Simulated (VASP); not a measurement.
# CsB3H3 (Fm-3m) in VASP: single point with r2SCAN

Aim: the single point of CsB3H3 with r2SCAN.

All numbers are computed with VASP 6.6.1; they aren't measurements. Logs are shortened: lines on timing, memory, paths and dates and some standing lists are left out, and cuts for length are marked.

## 1. The cell of the first run

It takes space group Fm-3m (No. 225, cubic). The conventional cell has a = 9.564 Å, b = 9.564 Å, c = 9.564 Å, α = 90.00°, β = 90.00°, γ = 90.00°. Cs (site symmetry -43m) has 12 H at 3.38 Å and 12 B at 3.58 Å within 4.4 Å. Within 1.5 Å of H (site symmetry 4mm) lie 1 B at 1.11 Å. Within 1.5 Å of B (site symmetry 4mm) lie 1 H at 1.11 Å.

## 2. Single point, r2SCAN

File POSCAR:

```
CsB3H3
1.0
    0.0000000000      4.7820000000      4.7820000000
    4.7820000000      0.0000000000      4.7820000000
    4.7820000000      4.7820000000      0.0000000000
Cs H B
2 6 6
Direct
    0.2500000000      0.2500000000      0.2500000000
    0.7500000000      0.7500000000      0.7500000000
    0.7565000000      0.2435000000      0.2435000000
    0.2435000000      0.7565000000      0.2435000000
    0.2435000000      0.7565000000      0.7565000000
    0.7565000000      0.2435000000      0.7565000000
    0.2435000000      0.2435000000      0.7565000000
    0.7565000000      0.7565000000      0.2435000000
    0.8726000000      0.1274000000      0.1274000000
    0.1274000000      0.8726000000      0.1274000000
    0.1274000000      0.8726000000      0.8726000000
    0.8726000000      0.1274000000      0.8726000000
    0.1274000000      0.1274000000      0.8726000000
    0.8726000000      0.8726000000      0.1274000000
```

File INCAR.step1:

```
SYSTEM = CsB3H3
PREC     = Accurate       ! precision mode
ENCUT    = 520            ! plane-wave cutoff, eV
ISMEAR   = -1             ! smearing method
SIGMA    = 0.05           ! smearing width, eV
LREAL    = .False.        ! projectors in reciprocal space
LASPH    = .True.         ! aspherical terms in the spheres
NELM     = 80             ! most SCF steps
NBANDS   = 34             ! bands
GGA      = PE             ! functional
ALGO     = Normal         ! electronic algorithm
EDIFF    = 1E-4           ! SCF threshold, eV
LWAVE    = .True.         ! write WAVECAR
LCHARG   = .False.        ! write CHGCAR
```

File INCAR.step2:

```
SYSTEM = CsB3H3
PREC     = Accurate       ! precision mode
ENCUT    = 520            ! plane-wave cutoff, eV
EDIFF    = 1E-7           ! SCF threshold, eV
ISMEAR   = -1             ! smearing method
SIGMA    = 0.05           ! smearing width, eV
LREAL    = .False.        ! projectors in reciprocal space
LASPH    = .True.         ! aspherical terms in the spheres
NELM     = 80             ! most SCF steps
ALGO     = Normal         ! electronic algorithm
ISIF     = 2              ! what is computed and relaxed
LWAVE    = .False.        ! write WAVECAR
LCHARG   = .False.        ! write CHGCAR
METAGGA  = R2SCAN         ! meta-GGA
LMIXTAU  = .True.       
NBANDS   = 34             ! bands
ISTART   = 1
```

File KPOINTS:

```
regular mesh
0
Gamma
  3 3 3
  0 0 0
```

Potentials or basis: VASP PAW PBE potentials, release 64 (Cs_sv, H, B).

Command:

```console
> cat potpaw_PBE.64/Cs_sv/POTCAR potpaw_PBE.64/H/POTCAR potpaw_PBE.64/B/POTCAR > POTCAR
> cp INCAR.step1 INCAR
> mpirun -np 1 vasp_std > vasp.out
> cp INCAR.step2 INCAR
> mpirun -np 1 vasp_std > vasp.out
```

OUTCAR:

```text
SYSTEM = CsB3H3
   PREC = Accurate
   ENCUT = 520
   EDIFF = 1E-7
   ISMEAR = -1
   LREAL = .False.
   LASPH = .True.
   NELM = 80
   ISIF = 2
   METAGGA = R2SCAN
   ISTART = 1

 ion  position               nearest neighbor table
   1  0.250  0.250  0.250-
   2  0.750  0.750  0.750-
   3  0.757  0.243  0.243-   9 1.11
   4  0.243  0.757  0.243-  10 1.11
   5  0.243  0.757  0.757-  11 1.11
   6  0.757  0.243  0.757-  12 1.11
   7  0.243  0.243  0.757-  13 1.11
   8  0.757  0.757  0.243-  14 1.11
   9  0.873  0.127  0.127-   3 1.11  10 1.72  12 1.72  13 1.72  14 1.72
  10  0.127  0.873  0.127-   4 1.11   9 1.72  11 1.72  13 1.72  14 1.72
  11  0.127  0.873  0.873-   5 1.11  10 1.72  12 1.72  13 1.72  14 1.72
  12  0.873  0.127  0.873-   6 1.11   9 1.72  11 1.72  13 1.72  14 1.72
  13  0.127  0.127  0.873-   7 1.11   9 1.72  10 1.72  11 1.72  12 1.72
  14  0.873  0.873  0.127-   8 1.11   9 1.72  10 1.72  11 1.72  12 1.72

  LATTYP: Found a face centered cubic cell.
 ALAT       =     9.5640000000

  Lattice vectors:

 A1 = (   0.0000000000,   4.7820000000,   4.7820000000)
 A2 = (   4.7820000000,   0.0000000000,   4.7820000000)
 A3 = (   4.7820000000,   4.7820000000,   0.0000000000)

Analysis of symmetry for initial positions (statically):
=====================================================================
 Subroutine PRICEL returns:
 Original cell was already a primitive cell.

 Routine SETGRP: Setting up the symmetry group for a
 face centered cubic supercell.

 Subroutine GETGRP returns: Found 48 space group operations
 (whereof 48 operations were pure point group operations)
 out of a pool of 48 trial point group operations.

The static configuration has the point symmetry O_h .

Analysis of symmetry for dynamics (positions and initial velocities):
=====================================================================
 Subroutine PRICEL returns:
 Original cell was already a primitive cell.

 Routine SETGRP: Setting up the symmetry group for a
 face centered cubic supercell.

 Subroutine GETGRP returns: Found 48 space group operations
 (whereof 48 operations were pure point group operations)
 out of a pool of 48 trial point group operations.

The dynamic configuration has the point symmetry O_h .

 Subroutine INISYM returns: Found 48 space group operations
 (whereof 48 operations are pure point group operations),
 and found     1 'primitive' translations

----------------------------------------------------------------------------------------

                                     Primitive cell

  volume of cell :     218.7050

  direct lattice vectors                    reciprocal lattice vectors
     0.000000000  4.782000000  4.782000000    -0.104558762  0.104558762  0.104558762
     4.782000000  0.000000000  4.782000000     0.104558762 -0.104558762  0.104558762
     4.782000000  4.782000000  0.000000000     0.104558762  0.104558762 -0.104558762

  length of vectors
     6.762769255  6.762769255  6.762769255     0.181101088  0.181101088  0.181101088

  position of ions in fractional coordinates (direct lattice)
     0.250000000  0.250000000  0.250000000
     0.750000000  0.750000000  0.750000000
     0.756500000  0.243500000  0.243500000
     0.243500000  0.756500000  0.243500000
     0.243500000  0.756500000  0.756500000
     0.756500000  0.243500000  0.756500000
     0.243500000  0.243500000  0.756500000
     0.756500000  0.756500000  0.243500000
     0.872600000  0.127400000  0.127400000
     0.127400000  0.872600000  0.127400000
     0.127400000  0.872600000  0.872600000
     0.872600000  0.127400000  0.872600000
     0.127400000  0.127400000  0.872600000
     0.872600000  0.872600000  0.127400000

  ion indices of the primitive-cell ions
   primitive index   ion index
                 1           1
                 2           2
                 3           3
                 4           4
                 5           5
                 6           6
                 7           7
                 8           8
                 9           9
                10          10
                11          11
                12          12
                13          13
                14          14

----------------------------------------------------------------------------------------

 KPOINTS: regular mesh

Automatic generation of k-mesh.
 Grid dimensions read from file:
 generate k-points for:    3    3    3

 Generating k-lattice:

  Cartesian coordinates                     Fractional coordinates (reciprocal lattice)
    -0.034852921  0.034852921  0.034852921     0.333333333  0.000000000  0.000000000
     0.034852921 -0.034852921  0.034852921     0.000000000  0.333333333  0.000000000
     0.034852921  0.034852921 -0.034852921     0.000000000  0.000000000  0.333333333

  Length of vectors
     0.060367029  0.060367029  0.060367029

  Shift w.r.t. Gamma in fractional coordinates (k-lattice)
     0.000000000  0.000000000  0.000000000

 Subroutine IBZKPT returns following result:
 ===========================================

 Found      4 irreducible k-points:

 Following reciprocal coordinates:
            Coordinates               Weight
  0.000000  0.000000  0.000000      1.000000
  0.333333  0.000000  0.000000      8.000000
  0.333333  0.333333  0.000000      6.000000
 -0.333333  0.333333  0.000000     12.000000
   k-points           NKPTS =      4   k-points in BZ     NKDIM =      4   number of bands    NBANDS=     34
   number of dos      NEDOS =    301   number of ions     NIONS =     14
   total plane-waves  NPLWV = 125000
   dimension x,y,z NGX =    50 NGY =   50 NGZ =   50
   dimension x,y,z NGXF=   100 NGYF=  100 NGZF=  100
   ions per type =               2   6   6
   NGX,Y,Z   is equivalent  to a cutoff of  12.29, 12.29, 12.29 a.u.
   NGXF,Y,Z  is equivalent  to a cutoff of  24.58, 24.58, 24.58 a.u.
 SYSTEM =  CsB3H3
   PREC   = accura    normal or accurate (medium, high low for compatibility)
   ISTART =      1    job   : 0-new  1-cont  2-samecut
   ICHARG =      0    charge: 1-file 2-atom 10-const
   ISPIN  =      1    spin polarized calculation?
   LNONCOLLINEAR =      F non collinear calculations
   LSORBIT =      F    spin-orbit coupling
   LASPH  =      T    aspherical Exc in radial PAW
   ENCUT  =  520.0 eV  38.22 Ry    6.18 a.u.  12.57 12.57 12.57*2*pi/ulx,y,z
   NELM   =     80;   NELMIN=  2; NELMDL=  0     # of ELM steps
   EDIFF  = 0.1E-06   stopping-criterion for ELM
   LREAL  =      F    real-space projection
   EDIFFG = 0.1E-05   stopping-criterion for IOM
   NSW    =      0    number of steps for IOM
   IBRION =     -1    ionic relax: 0-MD 1-quasi-New 2-CG
   NFREE  =      0    steps in history (QN), initial steepest desc. (CG)
   ISIF   =      2    stress and relaxation
   ISYM   =      2    0-nonsym 1-usesym 2-fastsym
   POTIM  = 0.5000    time-step for ionic-motion
   TEBEG  =    0.0;   TEEND  =   0.0 temperature during run
   PSTRESS=    0.0 pullay stress
   NELECT =      42.0000    total number of electrons
   NUPDOWN=      -1.0000    fix difference up-down
   EMIN   =  10.00;   EMAX   =-10.00  energy-range for DOS
   EFERMI =   0.00;   METHOD = LEGACY
   ISMEAR =    -1;   SIGMA  =   0.05  broadening in eV -4-tet -1-fermi 0-gaus
   EFERMI_NEDOS =   21; number of points for ismear=-14 and -15
   IALGO  =     38    algorithm
   IMIX   =      4    mixing-type and parameters
     AMIX     =   0.40;   BMIX     =  1.00
     AMIX_MAG =   1.60;   BMIX_MAG =  1.00
  volume/ion in A,a.u.               =      15.62       105.42
  Fermi-wavevector in a.u.,A,eV,Ry     =   0.944507  1.784859 12.137660  0.892093
  Thomas-Fermi vector in A             =   2.072318
   LORBIT       =      0    0 simple, 1 ext, 2 COOP (PROOUT), +10 PAW based schemes
   METAGGA = R2SCAN    functional components
   LHFCALC =     F    Hartree Fock is set to
   AEXX    =    0.0000 exact exchange contribution
   IVDW    =     0    specifies the selected vdW correction
   LEPSILON=     F    determine dielectric tensor
   LRPA    =     F    only Hartree local field effects (RPA)
 non-spin polarized calculation
  energy-cutoff  :      520.00
  volume of cell :      218.70
 maximum number of plane-waves:      5961
 NGX is ok and might be reduce to    50
   NGX = 25   NGY = 25   NGZ = 25

 number of electron      41.9999998 magnetization

 Free energy of the ion-electron system (eV)
  ---------------------------------------------------
  ext. energy  EPLUGINS =         0.00000000
  ---------------------------------------------------
  free energy    TOTEN  =      -119.28185193 eV

  energy without entropy =     -119.28185193  energy(sigma->0) =     -119.28185193

 E-fermi :   0.2423     XC(G=0):  -7.9594

 val. band max:       -0.9322097403   @ k =   0.0000   0.0000   0.0000
 cond. band min:       3.8030744762   @ k =   0.3333   0.3333   0.0000
 fundamental gap:      4.7352842165
 Fermi energy:         0.2423431251

 k-point     1 :       0.0000    0.0000    0.0000
  band No.  band energies     occupation
      1     -21.8355      2.00000
      2     -21.7910      2.00000
      3     -13.8072      2.00000
      4      -8.4484      2.00000
      5      -8.4484      2.00000
      6      -8.4484      2.00000
[... 25 lines left out ...]
     32       7.4531      0.00000
     33       7.4531      0.00000

 k-point     2 :       0.3333    0.0000    0.0000
  band No.  band energies     occupation
      1     -21.8236      2.00000
      2     -21.8013      2.00000
      3     -13.8207      2.00000
      4      -8.6842      2.00000
      5      -8.5905      2.00000
      6      -8.5905      2.00000
[... 25 lines left out ...]
     32       7.3970      0.00000
     33       7.3970      0.00000

 k-point     3 :       0.3333    0.3333    0.0000
  band No.  band energies     occupation
      1     -21.8232      2.00000
      2     -21.8011      2.00000
      3     -13.8254      2.00000
      4      -8.8163      2.00000
      5      -8.8163      2.00000
      6      -8.5922      2.00000
[... 25 lines left out ...]
     32       7.2347      0.00000
     33       7.6784      0.00000

 k-point     4 :      -0.3333    0.3333    0.0000
  band No.  band energies     occupation
      1     -21.8119      2.00000
      2     -21.8119      2.00000
      3     -13.8300      2.00000
      4      -8.8562      2.00000
      5      -8.7724      2.00000
      6      -8.5520      2.00000
[... 25 lines left out ...]
     32       7.7585      0.00000
     33       7.7744      0.00000
 [bands above 33 left out]

------------------------ aborting loop because EDIFF is reached ----------------------------------------

  FORCE on cell =-STRESS in cart. coord.  units (eV):
  Direction    XX          YY          ZZ          XY          YZ          ZX
  --------------------------------------------------------------------------------------
  -------------------------------------------------------------------------------------
  Total        5.9346384      5.9346384      5.9346384     -0.0000000     -0.0000000      0.0000000
  in kB       43.4756547     43.4756547     43.4756547     -0.0000000     -0.0000000      0.0000000
  external PRESSURE =      43.4756547 kB  Pullay stress =       0.0000000 kB

 VOLUME and BASIS-vectors are now :
 -----------------------------------------------------------------------------
  energy-cutoff  :      520.00
  volume of cell :      218.70
      direct lattice vectors                 reciprocal lattice vectors
     0.000000000  4.782000000  4.782000000    -0.104558762  0.104558762  0.104558762
     4.782000000  0.000000000  4.782000000     0.104558762 -0.104558762  0.104558762
     4.782000000  4.782000000  0.000000000     0.104558762  0.104558762 -0.104558762

 POSITION                                       TOTAL-FORCE (eV/Angst)
 -----------------------------------------------------------------------------------
      2.39100      2.39100      2.39100        -0.000000      0.000000      0.000000
      7.17300      7.17300      7.17300        -0.000000      0.000000      0.000000
      2.32883      4.78200      4.78200         2.644559      0.000000      0.000000
      4.78200      2.32883      4.78200        -0.000000      2.644559      0.000000
      7.23517      4.78200      4.78200        -2.644559      0.000000      0.000000
      4.78200      7.23517      4.78200        -0.000000     -2.644559      0.000000
      4.78200      4.78200      2.32883        -0.000000      0.000000      2.644559
      4.78200      4.78200      7.23517        -0.000000      0.000000     -2.644559
      1.21845      4.78200      4.78200        -2.514962      0.000000      0.000000
      4.78200      1.21845      4.78200        -0.000000     -2.514962      0.000000
      8.34555      4.78200      4.78200         2.514962      0.000000      0.000000
      4.78200      8.34555      4.78200        -0.000000      2.514962      0.000000
      4.78200      4.78200      1.21845        -0.000000      0.000000     -2.514962
      4.78200      4.78200      8.34555        -0.000000      0.000000      2.514962
 -----------------------------------------------------------------------------------
    total drift:                               -0.000000      0.000000      0.000000

  FREE ENERGIE OF THE ION-ELECTRON SYSTEM (eV)
  ---------------------------------------------------
  free  energy   TOTEN  =      -119.2818519263 eV

  energy  without entropy=     -119.2818519262  energy(sigma->0) =     -119.28185193
```

Wall time 6.6 min (1 thread of AMD EPYC 7R43 (Zen 3), shared host); peak memory 0.36 GiB.

Results:

```
Free energy            : -119.2819 eV
Pressure               : 4.3 GPa
Largest force          : 2.645 eV/Å
Band gap on the k mesh : 4.74 eV, indirect (least direct gap 4.83 eV)
```

Forces in eV/Å, atoms in the order of the input:
```
Cs   0.000  0.000  0.000
Cs   0.000  0.000  0.000
H    2.645  0.000  0.000
H    0.000  2.645  0.000
H   -2.645  0.000  0.000
H    0.000 -2.645  0.000
H    0.000  0.000  2.645
H    0.000  0.000 -2.645
B   -2.515  0.000  0.000
B    0.000 -2.515  0.000
B    2.515  0.000  0.000
B    0.000  2.515  0.000
B    0.000  0.000 -2.515
B    0.000  0.000  2.515
```

Caveat: the PAW data sets were made with another functional, which shifts forces and pressure a little; spin-orbit coupling is left out, which moves the levels of the heavy elements. A k mesh can miss the band edges.
